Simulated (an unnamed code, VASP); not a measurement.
# Cross-check of Al14In5Ga5As10O21 (amorphous Al2O3 against InGaAs(110), 7.8 A) between VASP and the unnamed code

Aim: how closely do two programs agree when they are given the same cell, functional and k mesh? Of the first pair: The structure shown is the start of the unnamed-code relaxation below; VASP solves that cell, so the two are compared at the walk's first step.

Calculated with the unnamed code; plane waves, with VASP 6.6.1 beside it; PBE.

**1. Set-up**

The cell holds 110 atoms: 10 In, 20 As, 10 Ga, 28 Al and 42 O. Cell: a = 11.900 Å, b = 8.415 Å, c = 19.105 Å, α = 90.0°, β = 90.0°, γ = 90.0°. It derives from InGaAs2 (5 planes of zincblende GaAs(110)). A slab of 5 planes of zincblende GaAs(110) (starting lattice constant a = 5.95 A), 11.90 x 8.41 A in plane, 50 % of Ga replaced at random by In. 70 atoms (28 Al, 42 O) packed at random between the slab and its periodic image at 3.05 g/cm^3 (a layer of 7.8 A) and pushed apart as soft spheres. Langevin MD at fixed cell with the MACE-MP-0b2 small potential (Batatia et al., arXiv:2401.00096), steps of 1.5 fs: 0.63 ps at 3000 K with the crystal held, 3000 to 550 K in 1.8 ps with the crystal held, 550 to 300 K in 0.9 ps with its inner planes held; soft walls kept the melt out of the crystal while it was held. Then all atoms and the cell's height relaxed. The structure's axis is c.

**2. The unnamed code: relaxation, PBE**

The unnamed code runs on its default PAW (the set named soft_2) files.

The two programs are compared at the cell with which this relaxation starts, whose forces are those of its first step.

Contents of input.yaml:

```yaml
crystal:
  lattice:
    - [11.9, 0.0, 0.0]
    - [0.0, 8.41457, 0.0]
    - [0.0, 0.0, 19.10539]
  atoms:
    - { symbol: In, position: [0.00468, 0.98493, 0.37482] }
    - { symbol: As, position: [0.11655, 0.05373, 0.03888] }
    - { symbol: Ga, position: [0.24073, 0.79747, 0.05552] }
    - { symbol: As, position: [0.3873, 0.77311, 0.15802] }
    - { symbol: In, position: [0.2452, 0.31206, 0.06064] }
    - { symbol: As, position: [0.39153, 0.27079, 0.16742] }
    - { symbol: In, position: [0.99978, 0.02016, 0.1557] }
    - { symbol: As, position: [0.13654, 0.00047, 0.26526] }
    - { symbol: Ga, position: [0.00779, 0.53012, 0.16606] }
    - { symbol: As, position: [0.12761, 0.50668, 0.27428] }
    - { symbol: In, position: [0.26155, 0.25535, 0.27808] }
    - { symbol: As, position: [0.38281, 0.22322, 0.3938] }
    - { symbol: In, position: [0.26781, 0.75026, 0.274] }
    - { symbol: As, position: [0.38711, 0.75123, 0.39074] }
    - { symbol: Ga, position: [0.00897, 0.48869, 0.38161] }
    - { symbol: As, position: [0.1162, 0.56445, 0.05648] }
    - { symbol: As, position: [0.08959, 0.97253, 0.49829] }
    - { symbol: In, position: [0.2312, 0.72851, 0.49185] }
    - { symbol: In, position: [0.22426, 0.22019, 0.49698] }
    - { symbol: As, position: [0.09812, 0.47641, 0.4968] }
    - { symbol: Ga, position: [0.51548, 0.98982, 0.39083] }
    - { symbol: As, position: [0.63238, 0.04396, 0.0725] }
    - { symbol: Ga, position: [0.73867, 0.76526, 0.06868] }
    - { symbol: As, position: [0.87367, 0.76132, 0.16709] }
    - { symbol: Ga, position: [0.75352, 0.29559, 0.07625] }
    - { symbol: As, position: [0.88301, 0.28651, 0.17474] }
    - { symbol: Ga, position: [0.50944, 0.01883, 0.17441] }
    - { symbol: As, position: [0.63479, 0.0061, 0.28154] }
    - { symbol: Ga, position: [0.50692, 0.52082, 0.16781] }
    - { symbol: As, position: [0.63058, 0.5059, 0.2755] }
[... 74 atom lines left out ...]
    - { symbol: O, position: [0.45738, 0.29803, 0.74251] }
    - { symbol: O, position: [0.24749, 0.9019, 0.86102] }
    - { symbol: O, position: [0.52013, 0.99485, 0.812] }
    - { symbol: O, position: [0.9013, 0.17402, 0.86441] }
    - { symbol: O, position: [0.86246, 0.68787, 0.57939] }
    - { symbol: O, position: [0.65662, 0.9326, 0.70429] }
kpoints:
  mp_grid: { grid: [1, 1, 1] }
hamiltonian:
  xc: pbe
scf:
  occupations: { method: fermi_dirac, width: 0.025 }
output:
  forces: true
relax:
  f_tol: 0.08
  max_steps: 90
  cell: { fix: [a, b, alpha, beta, gamma] }
```

The run is started by

```bash
$ dft run input.yaml --threads 4 --pin off --max-ram 15872MiB --backend cpu --events-out ev --progress --plain --runs-dir out
```

Numbers of over 12 decimals in the logs are rounded to 6 here.

The log of the run:

```text
Engine: dft, aarch64-unknown-linux-gnu
Pseudopotentials: kind: paw
Pseudopotential: In, paw, valence charge 13, recommended cutoff 420 eV (normal), In.paw
Pseudopotential: As, paw, valence charge 15, recommended cutoff 420 eV (normal), As.paw
Pseudopotential: Ga, paw, valence charge 13, recommended cutoff 420 eV (normal), Ga.paw
Pseudopotential: Al, paw, valence charge 3, recommended cutoff 420 eV (normal), Al.paw
Pseudopotential: O, paw, valence charge 6, recommended cutoff 420 eV (normal), O.paw
Functional definition: PBE
  parameter kappa = 0.804
  parameter beta = 0.066725
  exchange = pbe_x(kappa = kappa, mu = beta*pi^2/3)
  correlation = pbe_c(beta = beta)
Crystal: 110 atoms, lattice volume = 1913.087 Å³
Basis set: ecut = 420 eV, 37321 PW (Γ), exchange–correlation on 160×120×256 points (8 copies of the dense FFT grid, shifted against one another)
Bands: 558, of which v1, the nominal top of the filled ones, is band 448 counted from 1 (447 counted from 0)
Symmetry: 1 space group operations
Space group: P1 (ITA 1), of the structure as read, at distance tolerance 1.2e-4 Å
k-points: 1
Non-local potential: In, projectors of the file, l = 0: 2, l = 1: 2, l = 2: 2, l = 3: 2
Non-local potential: As, projectors of the file, l = 0: 2, l = 1: 2, l = 2: 3, l = 3: 1
Non-local potential: Ga, projectors of the file, l = 0: 2, l = 1: 2, l = 2: 3, l = 3: 1
Non-local potential: Al, projectors of the file, l = 0: 2, l = 1: 2, l = 2: 1
Non-local potential: O, projectors of the file, l = 0: 2, l = 1: 2, l = 2: 1
PAW form: soft (Blöchl's): semilocal exchange-correlation on the pseudo side does not see the compensation charge
PAW one-centre angular grid: In, 590 points (default); XC on 64 Gauss nodes
PAW one-centre angular grid: As, 590 points (default); XC on 64 Gauss nodes
PAW one-centre angular grid: Ga, 590 points (default); XC on 64 Gauss nodes
PAW one-centre angular grid: Al, 110 points (default); XC on 64 Gauss nodes
PAW one-centre angular grid: O, 110 points (default); XC on 64 Gauss nodes
Initial density: superposition of atomic densities (neutral atoms: chi_scale 0, normalization atom), corrected by the library's trained network
Initial wavefunctions: pseudopotential atomic-orbital guess
Functional: x = pbe(κ = 0.804, μ = 0.219515), c = pbe(β = 0.066725)
SCF iter   1: F=—  HF=-229898.935682 eV  |F-HF|=—  |Δ(HF+E_count)|=         —  Δρ=3.85e-3  dr2=7.88e-1  ethr=1.77e-3  ⟨swp⟩=6.0  Hψ=2290  notcnv=0  defer=19
preconditioner: auto → LDOS  [insulator: Δε(μ)=0.181 eV  Ē_g=13.840 eV  σ=0.025 eV  W_gap=0.95  n_scr=460 (ndim 8)  ℏωp=22.4 eV  f_vac=0.074  D(μ)=4.08/eV (n_scr^D=4)  ε∞_Penn≈3.6  β→1.0]
SCF iter   2: F=—  HF=-229899.040909 eV  |F-HF|=—  |Δ(HF+E_count)|=   1.05e-1  Δρ=4.06e-3  dr2=1.31e0  ethr=8.79e-5  ⟨swp⟩=3.0  Hψ=962  notcnv=0  defer=103
SCF iter   3: F=—  HF=-229898.859559 eV  |F-HF|=—  |Δ(HF+E_count)|=   1.81e-1  Δρ=1.88e-3  dr2=8.42e-2  ethr=8.79e-5  ⟨swp⟩=3.0  Hψ=812  notcnv=0  defer=103
SCF iter   4: F=—  HF=-229898.843495 eV  |F-HF|=—  |Δ(HF+E_count)|=   1.61e-2  Δρ=9.07e-4  dr2=1.48e-2  ethr=9.40e-6  ⟨swp⟩=2.0  Hψ=996  notcnv=0  defer=103
SCF iter   5: F=—  HF=-229898.840019 eV  |F-HF|=—  |Δ(HF+E_count)|=   3.48e-3  Δρ=1.34e-4  dr2=4.82e-4  ethr=1.65e-6  ⟨swp⟩=2.0  Hψ=801  notcnv=0  defer=103
SCF iter   6: F=—  HF=-229898.839981 eV  |F-HF|=—  |Δ(HF+E_count)|=   3.87e-5  Δρ=5.66e-5  dr2=8.30e-5  ethr=5.38e-8  ⟨swp⟩=2.0  Hψ=799  notcnv=0  defer=103
SCF iter   7: F=—  HF=-229898.839181 eV  |F-HF|=—  |Δ(HF+E_count)|=   8.00e-4  Δρ=2.71e-5  dr2=1.79e-5  ethr=9.26e-9  ⟨swp⟩=2.0  Hψ=803  notcnv=0  defer=103
SCF iter   8: F=—  HF=-229898.839182 eV  |F-HF|=—  |Δ(HF+E_count)|=   9.50e-7  Δρ=1.12e-5  dr2=3.34e-6  ethr=1.99e-9  ⟨swp⟩=2.0  Hψ=801  notcnv=0  defer=103
SCF iter   9: F=—  HF=-229898.839182 eV  |F-HF|=—  |Δ(HF+E_count)|=   1.06e-7  Δρ=5.00e-6  dr2=6.64e-7  ethr=3.73e-10  ⟨swp⟩=2.0  Hψ=799  notcnv=0  defer=103
SCF iter  10: F=—  HF=-229898.839182 eV  |F-HF|=—  |Δ(HF+E_count)|=   4.63e-8  Δρ=2.31e-6  dr2=1.25e-7  ethr=7.41e-11  ⟨swp⟩=2.0  Hψ=791  notcnv=0  defer=103
SCF iter  11: F=-229898.839182 eV  HF=-229898.839182 eV  |F-HF|=3.84e-9  |Δ(HF+E_count)|=   2.44e-9  Δρ=9.71e-7  dr2=1.86e-8  ethr=1.12e-11  ⟨swp⟩=3.0  Hψ=1359  notcnv=0
SCF 1 converged in 11 iterations: F = -229898.839182 eV  dr2 = 1.86e-8
  greatest PAW one-centre occupation: 0.999 electrons in one spin orbital (limit 2), on the As atom at site 16 (counted from 0), in its partial waves of l = 2
relax step   1: F+E_penalty+E_count = -229898.83918179 eV  Δ(F+E_penalty+E_count) = +0.000e0 eV  max|allowed force component| = 6.774e-1 eV/Å  Δτ_max = 0.0000 Å  P = +0.034 GPa  Ω = 1913.087 Å³  fix = [a, b, alpha, beta, gamma]  reactions: a +0.064, b -0.428 GPa; alpha -1.092, beta +0.393, gamma -0.961 GPa/rad  (11 SCF iters, dr2 threshold 1.00e-7 eV, accepted)
[...]
- { symbol: As, position: [0.407213, 0.749080, 0.162358] }
    - { symbol: In, position: [0.233454, 0.292382, 0.050759] }
    - { symbol: As, position: [0.399524, 0.243225, 0.153651] }
    - { symbol: In, position: [1.004417, 0.00071668, 0.134218] }
    - { symbol: As, position: [0.138727, -0.012498, 0.248667] }
    - { symbol: Ga, position: [0.012889, 0.506772, 0.174341] }
    - { symbol: As, position: [0.129939, 0.496254, 0.284199] }
    - { symbol: In, position: [0.269621, 0.240630, 0.270819] }
    - { symbol: As, position: [0.381233, 0.213380, 0.393648] }
    - { symbol: In, position: [0.276338, 0.739147, 0.274422] }
    - { symbol: As, position: [0.396504, 0.747024, 0.392914] }
    - { symbol: Ga, position: [0.016758, 0.481758, 0.393999] }
    - { symbol: As, position: [0.114541, 0.551767, 0.063155] }
    - { symbol: As, position: [0.088358, 0.953629, 0.493711] }
    - { symbol: In, position: [0.240558, 0.719666, 0.490660] }
    - { symbol: In, position: [0.218666, 0.201596, 0.495733] }
    - { symbol: As, position: [0.108063, 0.471637, 0.512668] }
    - { symbol: Ga, position: [0.526654, 0.986945, 0.398181] }
    - { symbol: As, position: [0.638029, 0.029750, 0.070612] }
    - { symbol: Ga, position: [0.735092, 0.751880, 0.068550] }
    - { symbol: As, position: [0.874457, 0.744526, 0.164664] }
    - { symbol: Ga, position: [0.757937, 0.285193, 0.073811] }
    - { symbol: As, position: [0.887223, 0.265225, 0.174581] }
    - { symbol: Ga, position: [0.526317, -0.00240867, 0.175821] }
    - { symbol: As, position: [0.639199, -0.00629176, 0.286434] }
    - { symbol: Ga, position: [0.517804, 0.490926, 0.160428] }
    - { symbol: As, position: [0.637625, 0.488090, 0.269172] }
    - { symbol: Ga, position: [0.762890, 0.241806, 0.279289] }
    - { symbol: As, position: [0.893304, 0.239926, 0.382456] }
    - { symbol: Ga, position: [0.757788, 0.738923, 0.273058] }
    - { symbol: As, position: [0.882893, 0.718195, 0.376228] }
    - { symbol: In, position: [0.511964, 0.472892, 0.386508] }
    - { symbol: As, position: [0.622081, 0.508818, 0.048790] }
    - { symbol: As, position: [0.618650, 0.984482, 0.513950] }
    - { symbol: In, position: [0.756701, 0.740493, 0.490453] }
    - { symbol: In, position: [0.772375, 0.219052, 0.498235] }
    - { symbol: As, position: [0.637593, 0.471807, 0.500449] }
    - { symbol: Al, position: [0.330475, 0.239261, 0.693829] }
    - { symbol: Al, position: [0.703689, 0.742950, 0.715660] }
    - { symbol: Al, position: [0.138332, 0.068041, 0.705255] }
    - { symbol: Al, position: [0.819050, 0.316078, 0.805357] }
    - { symbol: Al, position: [0.110272, 0.471164, 0.691059] }
    - { symbol: Al, position: [0.628384, 0.393373, 0.886259] }
    - { symbol: Al, position: [0.330971, 0.881835, 0.941751] }
    - { symbol: Al, position: [0.811765, 0.857229, 0.924215] }
    - { symbol: Al, position: [0.126091, 0.478410, 0.867574] }
    - { symbol: Al, position: [0.614141, 0.434697, 0.627766] }
    - { symbol: Al, position: [0.316226, 0.934437, 0.646908] }
    - { symbol: Al, position: [0.935525, 0.165241, 0.956860] }
    - { symbol: Al, position: [0.737935, 0.087436, 0.667087] }
    - { symbol: Al, position: [0.871062, 0.511642, 0.944438] }
    - { symbol: Al, position: [0.471066, 0.208852, 0.996436] }
    - { symbol: Al, position: [0.943721, 0.170621, 0.647581] }
    - { symbol: Al, position: [0.943002, 0.646040, 0.794206] }
    - { symbol: Al, position: [0.923510, 0.019196, 0.801001] }
    - { symbol: Al, position: [0.388556, 0.541361, 0.917467] }
    - { symbol: Al, position: [0.869758, 0.526315, 0.642259] }
    - { symbol: Al, position: [0.182886, 0.104517, 0.841123] }
    - { symbol: Al, position: [0.930051, 0.831092, 0.634348] }
    - { symbol: Al, position: [0.354479, 0.604070, 0.659897] }
    - { symbol: Al, position: [0.485812, 0.511884, 0.763093] }
    - { symbol: Al, position: [0.619966, 0.086202, 0.870299] }
    - { symbol: Al, position: [0.242451, 0.743652, 0.795774] }
    - { symbol: Al, position: [0.547496, 0.805474, 0.844618] }
    - { symbol: Al, position: [0.536920, 0.117364, 0.729234] }
    - { symbol: O, position: [0.589268, 0.224721, 0.937195] }
    - { symbol: O, position: [0.848553, 0.143183, 0.733847] }
    - { symbol: O, position: [0.821373, 0.691643, 0.979928] }
    - { symbol: O, position: [0.880877, 0.340183, 0.997981] }
    - { symbol: O, position: [0.671935, 0.891617, 0.888672] }
    - { symbol: O, position: [0.600590, 0.670888, 0.779145] }
    - { symbol: O, position: [0.857158, 0.780178, 0.719900] }
    - { symbol: O, position: [0.259398, 0.440916, 0.667051] }
    - { symbol: O, position: [0.060469, 0.272611, 0.687884] }
    - { symbol: O, position: [0.878533, 0.473184, 0.754593] }
    - { symbol: O, position: [0.866277, 0.328343, 0.605407] }
    - { symbol: O, position: [0.843498, 0.014149, 0.977466] }
    - { symbol: O, position: [0.011960, 0.608748, 0.657084] }
    - { symbol: O, position: [0.896483, 0.831863, 0.846016] }
    - { symbol: O, position: [0.671065, 0.242759, 0.813898] }
    - { symbol: O, position: [0.384184, 0.061142, 0.967820] }
    - { symbol: O, position: [0.027186, 0.984908, 0.653433] }
    - { symbol: O, position: [0.427223, 0.056101, 0.674078] }
    - { symbol: O, position: [0.443003, 0.748423, 0.908119] }
    - { symbol: O, position: [0.633424, 0.237325, 0.664256] }
    - { symbol: O, position: [0.067361, 0.021131, 0.791647] }
    - { symbol: O, position: [0.141728, 0.277788, 0.885959] }
    - { symbol: O, position: [0.766525, 0.462065, 0.879283] }
    - { symbol: O, position: [0.334042, 0.756888, 0.597968] }
[...]
- { symbol: O, position: [0.717529, 0.566822, 0.662374] }
    - { symbol: O, position: [0.241349, 0.116469, 0.626724] }
    - { symbol: O, position: [0.453662, 0.303960, 0.745279] }
    - { symbol: O, position: [0.247114, 0.909993, 0.862621] }
    - { symbol: O, position: [0.515311, 1.005010, 0.814235] }
    - { symbol: O, position: [0.897629, 0.181134, 0.862424] }
    - { symbol: O, position: [0.866346, 0.693365, 0.575381] }
    - { symbol: O, position: [0.652118, 0.942754, 0.705826] }
```

Elapsed: 4.9 min, on 4 threads of Arm Neoverse V2, shared host; peak memory 3.1 GiB.

In the SCF lines HF is the Harris–Foulkes energy and dr2 the Hartree energy of the density residual, in eV; the loop may stop once dr2 is under the threshold and the program's other checks hold. Hψ counts applications of the Hamiltonian.

**3. VASP: single point, PBE, start cell, pair 1**

The same cell, functional, mesh and smearing now go to VASP, with its own data sets.

Lines of VASP's logs that name or quote its potential files are left out.

Contents of INCAR:

```
SYSTEM = Al14In5Ga5As10O21
PREC = Accurate
ENCUT = 520
EDIFF = 1E-06
NELM = 120
ISMEAR = -1
SIGMA = 0.025
LREAL = Auto
ALGO = Normal
GGA = PE
NBANDS = 432
LORBIT = 11
LWAVE = .FALSE.
LCHARG = .FALSE.
ISIF = 2
LASPH = .TRUE.
GGA_COMPAT = .FALSE.
EFERMI = MIDGAP
NCORE = 2
```

Contents of POSCAR:

```
Al14In5Ga5As10O21
1.0
   11.9000000000      0.0000000000      0.0000000000
    0.0000000000      8.4145700000      0.0000000000
    0.0000000000      0.0000000000     19.1053900000
In As Ga Al O
10 20 10 28 42
Direct
    0.0046806723      0.9849344649      0.3748209275
    0.2452016807      0.3120658572      0.0606425726
    0.9997815126      0.0201555160      0.1556995173
    0.2615462185      0.2553547002      0.2780785946
    0.2678067227      0.7502581831      0.2740012112
    0.2312016807      0.7285101913      0.4918507290
    0.2242605042      0.2201895046      0.4969801716
    0.5065882353      0.4847068834      0.3928106152
    0.7610000000      0.7339887837      0.4912016975
    0.7674369748      0.2240993895      0.4918193243
    0.1165462185      0.0537282357      0.0388790807
    0.3873025210      0.7731114008      0.1580182346
    0.3915294118      0.2707922092      0.1674187232
    0.1365378151      0.0004753659      0.2652602224
    0.1276134454      0.5066806741      0.2742786198
    0.3828067227      0.2232199625      0.3937998649
    0.3871092437      0.7512326833      0.3907379017
    0.1162016807      0.5644495203      0.0564814432
    0.0895882353      0.9725274138      0.4982887028
    0.0981176471      0.4764117477      0.4968022113
    0.6323781513      0.0439594655      0.0724978658
    0.8736722689      0.7613223254      0.1670889733
    0.8830084034      0.2865149378      0.1747412641
    0.6347899160      0.0060965682      0.2815383512
    0.6305798319      0.5058963203      0.2754981709
    0.8860420168      0.2510645226      0.3765586570
    0.8811176471      0.7236376903      0.3744597729
    0.6230084034      0.5255764703      0.0637882817
    0.6250672269      0.9807512446      0.4983986194
    0.6324789916      0.4753897109      0.5035385302
[... 74 atom lines left out ...]
    0.4573781513      0.2980306777      0.7425077426
    0.2474873950      0.9018999188      0.8610188015
    0.5201260504      0.9948458448      0.8120012206
    0.9013025210      0.1740195875      0.8644105145
    0.8624621849      0.6878664032      0.5793914702
    0.6566218487      0.9325966746      0.7042881616
```

Contents of KPOINTS:

```
Automatic mesh
0
Gamma
1 1 1
0 0 0
```

PAW data sets: In_d, As, Ga_d, Al and O (PBE family, release 64).

The run is started by

```bash
$ mpirun -np 8 vasp_gam
```

The log of the run:

```text
[banner, memory and clock lines left out]
running    8 mpi-ranks, on    1 nodes
[...]
LDA part: xc-table for (Slater+PW92), standard interpolation
 POSCAR, INCAR and KPOINTS ok, starting setup
[...]
entering main loop
       N       E                     dE             d eps       ncg     rms          rms(c)
DAV:   1     0.130186151795E+05    0.13019E+05   -0.28603E+05   864   0.205E+03
DAV:   2     0.306183313373E+04   -0.99568E+04   -0.94632E+04   880   0.606E+02
DAV:   3    -0.191303931446E+03   -0.32531E+04   -0.30306E+04  1112   0.281E+02
DAV:   4    -0.703294269651E+03   -0.51199E+03   -0.49582E+03  1248   0.119E+02
[...]
DAV:  20    -0.651828239099E+03    0.68544E-06   -0.26487E-05  1224   0.194E-02    0.119E-02
DAV:  21    -0.651828241003E+03   -0.19034E-05   -0.20924E-05  1096   0.992E-03    0.103E-02
DAV:  22    -0.651828240560E+03    0.44241E-06   -0.43533E-06   944   0.585E-03
   1 F= -.65182824E+03 E0= -.65181613E+03  d E =-.242240E-01
```

Parts of OUTCAR (step 3):

```text
  FREE ENERGIE OF THE ION-ELECTRON SYSTEM (eV)
  ---------------------------------------------------
  free  energy   TOTEN  =      -651.8282405604 eV

  energy  without entropy=     -651.8040165734  energy(sigma->0) =     -651.81612857

[... 1 further part left out ...]
```

The run ends at a pressure of 0.07 GPa, with forces up to 0.80 eV/Å.

**4. Side by side**

Known differences besides the potentials themselves: the data sets hold 896 valence electrons in the unnamed code (on its default PAW (the set named soft_2) files) and 696 in VASP; the cutoff is 420 eV in the unnamed code and 520 eV in VASP (PREC = Accurate, projectors in real space). Total energies have different zeros and are not compared.

Forces on 10 of the 110 atoms, those with the largest forces and the largest differences (eV/Å; atoms numbered as in POSCAR):

```csv
atom,"unnamed code x, y, z","VASP x, y, z"
In9,"-0.010, -0.053, -0.041","-0.026, -0.042, -0.074"
As11,"-0.339, 0.340, -0.616","-0.344, 0.347, -0.630"
As20,"0.081, 0.257, 0.588","0.078, 0.259, 0.611"
As28,"-0.194, -0.097, -0.677","-0.203, -0.111, -0.693"
As29,"-0.095, 0.157, 0.613","-0.087, 0.151, 0.625"
As30,"0.195, -0.112, 0.526","0.197, -0.117, 0.527"
Al47,"0.203, 0.344, -0.557","0.194, 0.321, -0.554"
Al48,"0.174, -0.358, 0.102","0.148, -0.372, 0.088"
Al52,"-0.025, -0.219, 0.071","0.009, -0.200, 0.067"
Al55,"0.555, 0.044, -0.073","0.576, 0.060, -0.059"
```

The forces differ by 9.5 meV/Å r.m.s., which is 5.0 % of the r.m.s. force of 0.189 eV/Å (both taken over all components).

**5. The unnamed code: relaxation, PBE**

This run makes the geometry at which the two programs are then compared. The cell compared in this pair holds 1897.83 Å³, against 1913.09 Å³ for the pair before.

The structure compared here is the end of the unnamed-code relaxation.

This is the run of step 2 again, met here at its other cell.

[end of part 1 of 2]

[Lines on the potential files, build, host, timing and source positions are cut from VASP's logs without a mark.]

[Logs are printed without paths, hosts, clocks, repeated set-up lines and the standing remarks that a program may print on its own settings, such as how far it seeks lower states.]

[Hosts, paths, dates, database ids (printed as entryN), source tags and the programs' standing remarks are cut or masked in the printed files.]

[VASP runs that did not converge can be left out without a line of their own.]
